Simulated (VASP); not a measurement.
Set up this calculation in VASP 6.6.1, as the native input.

```
Task                   : single point
Functional             : PBE
Dispersion             : D3(BJ)
Potentials or basis    : VASP PAW PBE potentials, release 64 (Ge_d, C, N)
Cutoff                 : 520 eV
k mesh                 : 9 × 9 × 9
Occupations            : gaussian, width 0.05 eV
Spin                   : no spin polarisation
Dipole correction      : no
Further INCAR settings : ALGO = Fast; EDIFF = 1e-06; NBANDS = 22
```

The structure of GeCN2 lies in POSCAR:

```
GeCN2
1.0
    1.7937903697      1.3125054460      4.9802122635
   -1.7937903697      1.3125054460      4.9802122635
    0.0000000000     -1.7944306125      4.8054471102
Ge C N
1 1 2
Direct
    0.0000000000      0.0000000000      0.0000000000
    0.5000000000      0.5000000000      0.5000000000
    0.4160956000      0.4160956000      0.4160956000
    0.5839044000      0.5839044000      0.5839044000
```

The cell comes from a database or a generator and needn't be the stable form of this composition.

The cell isn't the ideal one: strain +0.1125 x Voigt [0, 0, 0, 1, 0, 0], atoms carried along.

The input as run:

INCAR

```
SYSTEM = GeCN2
PREC     = Accurate       ! precision mode
ENCUT    = 520            ! plane-wave cutoff, eV
EDIFF    = 1E-6           ! SCF threshold, eV
ISMEAR   = 0              ! smearing method
SIGMA    = 0.05           ! smearing width, eV
LREAL    = .FALSE.        ! projectors in reciprocal space
LASPH    = .TRUE.         ! aspherical terms in the spheres
NELM     = 100            ! most SCF steps
ALGO     = Fast           ! electronic algorithm
ISIF     = 2              ! what is computed and relaxed
LWAVE    = .FALSE.        ! write WAVECAR
LCHARG   = .TRUE.         ! write CHGCAR
GGA      = PE             ! functional
IVDW     = 12             ! dispersion correction
LELF     = .TRUE.         ! ELF
LVHAR    = .TRUE.       
NBANDS   = 22             ! bands
```

KPOINTS

```
Automatic mesh
0
G
  9 9 9
  0 0 0
```

Potentials or basis: VASP PAW PBE potentials, release 64 (Ge_d, C, N).

The run is started by

```console
$ cat potpaw_PBE.64/Ge_d/POTCAR potpaw_PBE.64/C/POTCAR potpaw_PBE.64/N/POTCAR > POTCAR
$ mpirun -np 1 vasp_std > vasp.out
```

Results of the run:

```yaml
Pressure: 3.3 GPa
Largest_force: 0.667 eV/Å
Band_gap_on_the_k_mesh: 0.94 eV, indirect (least direct gap 1.89 eV)
Dispersion_energy_per_atom: -0.170 eV
```

Caveat: the standard files for N, O and F lose accuracy on very short bonds; an odd mesh through Γ misses points on the zone boundary, where band edges often lie.

It took 5 min on 1 thread of Intel(R) Xeon(R) 6975P-C (Granite Rapids), with other jobs on the host, peak memory 0.43 GiB.
